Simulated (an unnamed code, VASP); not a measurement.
## CdS (Hawleyite) in two plane-wave programs

One calculation is typed for both programs; each brings its own data sets. How far apart do they land? The cell is taken from a series of runs on this material, whose earlier steps may have relaxed, scaled, displaced or heated it; both programs get it as it stands.

Calculated with the unnamed code; plane waves, with VASP 6.6.1 beside it; PBE.

## (1) The starting structure

Symmetry: F-43m, No. 216, cubic system. The conventional cell has a = 5.910 Å, b = 5.910 Å, c = 5.910 Å, α = 90.00°, β = 90.00°, γ = 90.00°. Nearest to Cd lie 4 S at 2.56 Å. Nearest to S lie 4 Cd at 2.56 Å. Farther neighbours and most contacts between anions are not listed.

## (2) the unnamed code: single point, PBE

The unnamed code runs on its default PAW (the set named soft_2) files.

A single point takes one fixed geometry, so differences don't come from the geometry; what else differs is listed under the comparison.

input.yaml

```yaml
crystal:
  lattice:
    - [0.0, 2.9548794012, 2.9548794012]
    - [2.9548794012, 0.0, 2.9548794012]
    - [2.9548794012, 2.9548794012, 0.0]
  atoms:
    - { symbol: Cd, position: [0.0, 0.0, 0.0] }
    - { symbol: S, position: [0.75, 0.75, 0.75] }
kpoints:
  mp_grid: { grid: [7, 7, 7] }
scf:
  occupations: { method: fixed }
hamiltonian:
  xc: pbe
  pseudopotentials: { kind: paw }
output:
  optics:
    e_range: [0, 14]
    de: 0.05
    sigma: 0.1
    nscf_kmesh: { grid: [8, 8, 8] }
    bands: { spectra_wanted_up_to: 14 }
```

Run with:

```sh
$ dft run input.yaml --threads 4 --pin off --max-ram 8192MiB --backend cpu --events-out ev --progress --plain --runs-dir out
```

Numbers of over 12 decimals in the logs are rounded to 6 here.

The program printed:

```text
Engine: dft, x86_64-unknown-linux-gnu
Pseudopotentials: kind: paw
Pseudopotential: Cd, paw, valence charge 20, recommended cutoff 420 eV (normal), Cd.paw
Pseudopotential: S, paw, valence charge 6, recommended cutoff 420 eV (normal), S.paw
Functional definition: PBE
  parameter kappa = 0.804
  parameter beta = 0.066725
  exchange = pbe_x(kappa = kappa, mu = beta*pi^2/3)
  correlation = pbe_c(beta = beta)
Crystal: 2 atoms, lattice volume = 51.600 Å³
Basis set: ecut = 420 eV, 965 PW (Γ)
Bands: 17, of which v1, the nominal top of the filled ones, is band 13 counted from 1 (12 counted from 0)
Symmetry: 24 space group operations
Space group: F-43m (ITA 216), of the structure as read, at distance tolerance 3.7e-5 Å
k-points: 20 of 343 (time reversal used)
Non-local potential: Cd, projectors of the file, l = 0: 3, l = 1: 2, l = 2: 2, l = 3: 1
Non-local potential: S, projectors of the file, l = 0: 2, l = 1: 2, l = 2: 2
PAW form: soft (Blöchl's): semilocal exchange-correlation on the pseudo side does not see the compensation charge
PAW one-centre angular grid: Cd, 590 points (default); XC on 64 Gauss nodes
PAW one-centre angular grid: S, 110 points (default); XC on 64 Gauss nodes
Initial density: superposition of atomic densities (neutral atoms: chi_scale 0, normalization atom), corrected by the library's trained network
Initial wavefunctions: pseudopotential atomic-orbital guess
Functional: x = pbe(κ = 0.804, μ = 0.219515), c = pbe(β = 0.066725)
SCF iter   1: F=—  HF=-9157.826651 eV  |F-HF|=—  |Δ(HF+E_count)|=         —  Δρ=5.80e-4  dr2=2.65e-4  ethr=1.77e-3  ⟨swp⟩=4.8  Hψ=1457  notcnv=0  defer=37
preconditioner: auto → none  [insulator: Δε(μ)=1.054 eV  Ē_g=12.208 eV  n_scr=14 (ndim 8)  ℏωp=21.9 eV  f_vac=0.138  ε∞_Penn≈4.2]
SCF iter   2: F=—  HF=-9157.827268 eV  |F-HF|=—  |Δ(HF+E_count)|=   6.17e-4  Δρ=3.23e-4  dr2=3.18e-5  ethr=1.02e-6  ⟨swp⟩=2.8  Hψ=850  notcnv=0  defer=37
SCF iter   3: F=—  HF=-9157.827289 eV  |F-HF|=—  |Δ(HF+E_count)|=   2.16e-5  Δρ=1.14e-4  dr2=3.11e-6  ethr=1.22e-7  ⟨swp⟩=2.0  Hψ=500  notcnv=0  defer=37
SCF iter   4: F=—  HF=-9157.827295 eV  |F-HF|=—  |Δ(HF+E_count)|=   5.30e-6  Δρ=3.53e-5  dr2=2.90e-7  ethr=1.20e-8  ⟨swp⟩=2.0  Hψ=520  notcnv=0  defer=2
SCF iter   5: F=—  HF=-9157.827321 eV  |F-HF|=—  |Δ(HF+E_count)|=   2.63e-5  Δρ=5.32e-6  dr2=1.74e-8  ethr=1.12e-9  ⟨swp⟩=2.0  Hψ=520  notcnv=0
SCF iter   6: F=—  HF=-9157.827321 eV  |F-HF|=—  |Δ(HF+E_count)|=   5.73e-8  Δρ=2.25e-6  dr2=2.04e-9  ethr=6.70e-11  ⟨swp⟩=2.0  Hψ=520  notcnv=0
SCF iter   7: F=—  HF=-9157.827321 eV  |F-HF|=—  |Δ(HF+E_count)|=   2.41e-9  Δρ=2.10e-7  dr2=1.99e-11  ethr=7.86e-12  ⟨swp⟩=2.2  Hψ=527  notcnv=0
SCF iter   8: F=-9157.827321 eV  HF=-9157.827321 eV  |F-HF|=1.82e-12  |Δ(HF+E_count)|=  1.09e-10  Δρ=2.55e-8  dr2=2.53e-13  ethr=1.00e-12  ⟨swp⟩=4.5  Hψ=1105  notcnv=0
SCF 1 converged in 8 iterations: F = -9157.827321 eV  dr2 = 2.53e-13
  greatest PAW one-centre occupation: 1.000 electrons in one spin orbital (limit 2), on the Cd atom at site 0 (counted from 0), in its partial waves of l = 0
NSCF: frozen V_eff on 29 k-points
output.optics: what the bands over the 30 summed would add to eps1, eps2 and the energy-loss function is held between a lower and an upper bound (8 Lanczos steps). eps1, eps2 and their loss function (loss_summed_bands) are given on every row as the summed bands alone make them. Along an axis, on a row where the two bounds hold the loss function to about 1 % of the greater of itself and 0.5 % of |1/eps|, its cell (loss_completed) is given, with the completed eps1 and eps2 that it is formed of (a cell that is left empty reads nan in the table and null in the record). The two bounds hold it so along every axis on all 281 rows up to 14.000 eV. [rest of the remark cut]
SCF converged after 8 iterations
Free energy (F): -9157.827321 eV
Harris-Foulkes:  -9157.827321 eV  (|F-HF|=1.82e-12)
Internal energy: -9157.827321 eV  (E = F + TS)
E sigma→0 (E₀):  -9157.827321 eV
Fermi energy:    6.368765 eV
--- Per-component energies (eV) ---
  E_band       = -518.190664
  E_kinetic    = 611.045734
  E_local      = -4070.307444  (includes V_loc(G=0)·N_el)
  E_nonlocal   = 62.188580
  E_hartree    = 1866.474632
  E_xc         = -273.500332
  E_vxc        = -308.571598  (∫ρ·V_xc dr)
  E_paw        = -4683.880810  (= ΣΔE_a)
  E_vpaw       = -545.495233  (= ΣTr[D̂ρ^β])
  E_aug_tail   = 0.000016  (compensation charges beyond the density's cutoff)
  E_ewald      = -2669.847695
  E_smearing   = -0.000000  (= −TS)
  E_closure    = -0.000000  (closes the sum)
  Σ components = -9157.827321   (vs F -9157.827321, Δ=0.00e0)
--- Band table (eV; the first three rows and the last of 20) ---
  k-point 0: bands = [... 9 lower, -0.7919, 6.3688, 6.3688, 6.3688, 7.4287, 12.8999, 12.8999, 12.8999]
  k-point 1: bands = [... 9 lower, -0.7927, 5.1736, 6.2249, 6.2249, 8.4057, 12.5851, 13.1352, 13.1352]
  k-point 2: bands = [... 9 lower, -0.7839, 3.5888, 5.9260, 5.9260, 9.1815, 12.7362, 13.4169, 13.4169]
  k-point 19: bands = [... 9 lower, -0.2463, 2.6484, 4.0623, 4.7180, 11.2409, 11.8813, 13.6768, 14.8002]
```

The job ended after 28 s (4 threads of AMD EPYC (Zen 3), shared host; peak memory 0.64 GiB).

Reading the cycles: dr2 is the Hartree energy of the density residual (eV), the measure of convergence; HF is the Harris–Foulkes estimate of the energy, which meets the free energy F at convergence.

## (3) VASP: single point, PBE

The same cell, functional and mesh now go to VASP, with its own data sets.

Lines of VASP's logs that name or quote its potential files are left out.

INCAR

```
SYSTEM = CdS
ALGO = Normal
EDIFF = 1E-6
ENCUT = 520
GGA = PE
ISIF = 2
ISMEAR = 0
LASPH = .True.
LCHARG = .False.
LREAL = .False.
LWAVE = .False.
NBANDS = 16
NELM = 100
PREC = Accurate
SIGMA = 0.01
```

POSCAR

```
CdS
1.0
    0.0000000000      2.9548794012      2.9548794012
    2.9548794012      0.0000000000      2.9548794012
    2.9548794012      2.9548794012      0.0000000000
Cd S
1 1
Direct
    0.0000000000      0.0000000000      0.0000000000
    0.7500000000      0.7500000000      0.7500000000
```

KPOINTS

```
k-points
0
Gamma
  7 7 7
  0 0 0
```

The projector-augmented-wave data sets are Cd and S (PBE family, release 64).

Run with:

```sh
$ mpirun -np 1 vasp_std > vasp.out
```

The program printed:

```text
[banner, memory and clock lines left out]
POSCAR found type information on POSCAR CdS
 POSCAR found :  2 types and       2 ions
 LDA part: xc-table for (Slater+PW92), standard interpolation
 POSCAR, INCAR and KPOINTS ok, starting setup
 FFT: planning ... GRIDC
 FFT: planning ... GRID_SOFT
 FFT: planning ... GRID
 WAVECAR not read
 entering main loop
N       E                     dE             d eps       ncg     rms          rms(c)
DAV:   1     0.106825663588E+03    0.10683E+03   -0.89919E+03   656   0.102E+03
DAV:   2    -0.244628268728E+01   -0.10927E+03   -0.10383E+03   744   0.251E+02
DAV:   3    -0.666993832872E+01   -0.42237E+01   -0.42162E+01   792   0.514E+01
DAV:   4    -0.669626857871E+01   -0.26330E-01   -0.26328E-01   784   0.396E+00
DAV:   5    -0.669662720565E+01   -0.35863E-03   -0.35862E-03   800   0.438E-01    0.746E+00
DAV:   6    -0.616283213014E+01    0.53380E+00   -0.85678E-01   968   0.113E+01    0.609E+00
DAV:   7    -0.614472292236E+01    0.18109E-01   -0.18649E-01   800   0.296E+00    0.302E+00
DAV:   8    -0.614496804572E+01   -0.24512E-03   -0.16479E-02   736   0.159E+00    0.279E-01
DAV:   9    -0.614492430825E+01    0.43737E-04   -0.18387E-03   792   0.611E-01    0.620E-02
DAV:  10    -0.614506903032E+01   -0.14472E-03   -0.23821E-04   808   0.145E-01    0.713E-02
DAV:  11    -0.614515640361E+01   -0.87373E-04   -0.14686E-04   792   0.898E-02    0.284E-02
DAV:  12    -0.614514909535E+01    0.73083E-05   -0.21713E-05   808   0.576E-02    0.920E-03
DAV:  13    -0.614515008818E+01   -0.99283E-06   -0.28408E-06   744   0.101E-02
   1 F= -.61451501E+01 E0= -.61451501E+01  d E =-.223410E-36
```

Hardware: 1 MPI rank of an x86-64 processor (model not recorded), shared host.

OUTCAR, selected parts (step 3):

```text
 ion  position               nearest neighbor table
   1  0.000  0.000  0.000-   2 2.56   2 2.56   2 2.56   2 2.56
   2  0.750  0.750  0.750-   1 2.56   1 2.56   1 2.56   1 2.56

----------------------------------------------------------------------------------------

  volume of cell :      51.5999

  direct lattice vectors                    reciprocal lattice vectors
     0.000000000  2.954879401  2.954879401    -0.169211644  0.169211644  0.169211644
     2.954879401  0.000000000  2.954879401     0.169211644 -0.169211644  0.169211644
     2.954879401  2.954879401  0.000000000     0.169211644  0.169211644 -0.169211644

 Following reciprocal coordinates:
            Coordinates               Weight
  0.000000  0.000000  0.000000      1.000000
  0.142857  0.000000  0.000000      8.000000
  0.285714  0.000000  0.000000      8.000000
  0.428571  0.000000  0.000000      8.000000
  0.142857  0.142857  0.000000      6.000000
  0.285714  0.142857  0.000000     24.000000
  0.428571  0.142857  0.000000     24.000000
 -0.428571  0.142857  0.000000     24.000000
 -0.285714  0.142857  0.000000     24.000000
 -0.142857  0.142857  0.000000     12.000000
  0.285714  0.285714  0.000000      6.000000
  0.428571  0.285714  0.000000     24.000000
 -0.428571  0.285714  0.000000     24.000000
 -0.285714  0.285714  0.000000     12.000000
  0.428571  0.428571  0.000000      6.000000
 -0.428571  0.428571  0.000000     12.000000
  0.428571  0.285714  0.142857     24.000000
 -0.428571  0.285714  0.142857     48.000000
 -0.428571  0.428571  0.142857     24.000000
 -0.285714  0.428571  0.142857     24.000000
   k-points           NKPTS =     20   k-points in BZ     NKDIM =     20   number of bands    NBANDS=     16
   number of dos      NEDOS =    301   number of ions     NIONS =      2
   total plane-waves  NPLWV =  32768
   dimension x,y,z NGX =    32 NGY =   32 NGZ =   32
   dimension x,y,z NGXF=    64 NGYF=   64 NGZF=   64
   ions per type =               1   1
   NGX,Y,Z   is equivalent  to a cutoff of  12.73, 12.73, 12.73 a.u.
[...]
7      -3.0340      2.00000
      8      -0.3766      2.00000
      9       0.1471      2.00000
     10       4.6461      0.00000
     11       7.2263      0.00000
     12       8.3932      0.00000
     13       8.5295      0.00000
     14      12.3134      0.00000
     15      12.7709      0.00000
     16      13.3944      0.00000

 k-point     9 :      -0.2857    0.1429    0.0000
  band No.  band energies     occupation
      1     -10.8196      2.00000
      2      -6.4972      2.00000
      3      -6.4914      2.00000
      4      -6.2037      2.00000
      5      -6.1873      2.00000
      6      -6.0625      2.00000
      7      -2.2418      2.00000
      8      -0.3075      2.00000
      9       0.4480      2.00000
     10       4.5582      0.00000
     11       7.3727      0.00000
     12       7.7531      0.00000
     13       8.2889      0.00000
     14      11.2328      0.00000
     15      12.9085      0.00000
     16      13.4631      0.00000

 k-point    10 :      -0.1429    0.1429    0.0000
  band No.  band energies     occupation
      1     -10.9727      2.00000
      2      -6.5524      2.00000
      3      -6.5308      2.00000
      4      -6.4260      2.00000
      5      -6.1953      2.00000
      6      -6.1601      2.00000
      7      -1.0382      2.00000
      8       0.1875      2.00000
      9       0.7662      2.00000
     10       3.8795      0.00000
     11       6.9758      0.00000
     12       7.9945      0.00000
     13       8.0004      0.00000
     14      10.8971      0.00000
     15      11.9610      0.00000
     16      13.9724      0.00000

 k-point    11 :       0.2857    0.2857    0.0000
  band No.  band energies     occupation
      1     -10.8344      2.00000
      2      -6.4299      2.00000
      3      -6.4299      2.00000
      4      -6.4096      2.00000
      5      -6.1581      2.00000
      6      -6.1331      2.00000
      7      -1.6020      2.00000
      8      -0.1472      2.00000
      9      -0.1472      2.00000
     10       4.7253      0.00000
     11       5.5948      0.00000
     12       9.2675      0.00000
     13       9.4547      0.00000
     14       9.4547      0.00000
     15      12.9040      0.00000
     16      15.8181      0.00000

------------------------ aborting loop because EDIFF is reached ----------------------------------------

  FORCE on cell =-STRESS in cart. coord.  units (eV):
  Direction    XX          YY          ZZ          XY          YZ          ZX
  --------------------------------------------------------------------------------------
  augment    14.95532    14.95532    14.95532    -0.00001    -0.00001    -0.00001
  -------------------------------------------------------------------------------------
  Total        0.2461000      0.2461000      0.2461000     -0.0000000     -0.0000000      0.0000000
  in kB        7.6414003      7.6414003      7.6414003     -0.0000000     -0.0000000      0.0000000
  external PRESSURE =       7.6414003 kB  Pullay stress =       0.0000000 kB

 VOLUME and BASIS-vectors are now :
 -----------------------------------------------------------------------------
  energy-cutoff  :      520.00
  volume of cell :       51.60
      direct lattice vectors                 reciprocal lattice vectors
     0.000000000  2.954879401  2.954879401    -0.169211644  0.169211644  0.169211644
     2.954879401  0.000000000  2.954879401     0.169211644 -0.169211644  0.169211644
     2.954879401  2.954879401  0.000000000     0.169211644  0.169211644 -0.169211644

 POSITION                                       TOTAL-FORCE (eV/Angst)
 -----------------------------------------------------------------------------------
      0.00000      0.00000      0.00000        -0.000000     -0.000000     -0.000000
      4.43232      4.43232      4.43232         0.000000      0.000000      0.000000
 -----------------------------------------------------------------------------------
    total drift:                                0.000000      0.000000      0.000000

  FREE ENERGIE OF THE ION-ELECTRON SYSTEM (eV)
  ---------------------------------------------------
  free  energy   TOTEN  =        -6.1451500882 eV

  energy  without entropy=       -6.1451500882  energy(sigma->0) =       -6.14515009

[... 9 further parts left out ...]
```

The run ends at a pressure of 0.76 GPa.

## (4) Side by side

Known differences besides the potentials themselves: fixed occupations in the unnamed code, narrow Gaussian smearing in VASP; the data sets hold 26 valence electrons in the unnamed code (on its default PAW (the set named soft_2) files) and 18 in VASP; the cutoff is 420 eV in the unnamed code and 520 eV in VASP. Total energies have different zeros and are not compared.

Compared:

| quantity | unnamed code | VASP | difference |
| --- | --- | --- | --- |
| gap on the k mesh (eV) | 1.060 | 1.062 | -0.002 |

A gap on the mesh is an upper bound, since the band edges may lie between its points.

## (5) Summary of results

| Property | Result |
| --- | --- |
| difference in gap on the k mesh (single point, PBE) | -0.0021 eV |

**Reading.** The difference in gap on the k mesh is -0.0021 eV (single point, PBE), within the 0.08 eV picked in this series as the mark of a large difference. The data sets hold unlike numbers of valence electrons (26 in the unnamed code and 18 in VASP), so part of the differences may come from the potentials. How closely two codes agree says nothing of how well the functional describes the real material.

[Lines on the potential files, build, host, timing and source positions are cut from VASP's logs without a mark.]

[Logs are printed without paths, hosts, clocks, repeated set-up lines and the standing remarks that a program may print on its own settings, such as how far it seeks lower states.]

[Hosts, paths, dates, database ids (printed as entryN), source tags and the programs' standing remarks are cut or masked in the printed files.]

[VASP runs that did not converge can be left out without a line of their own.]
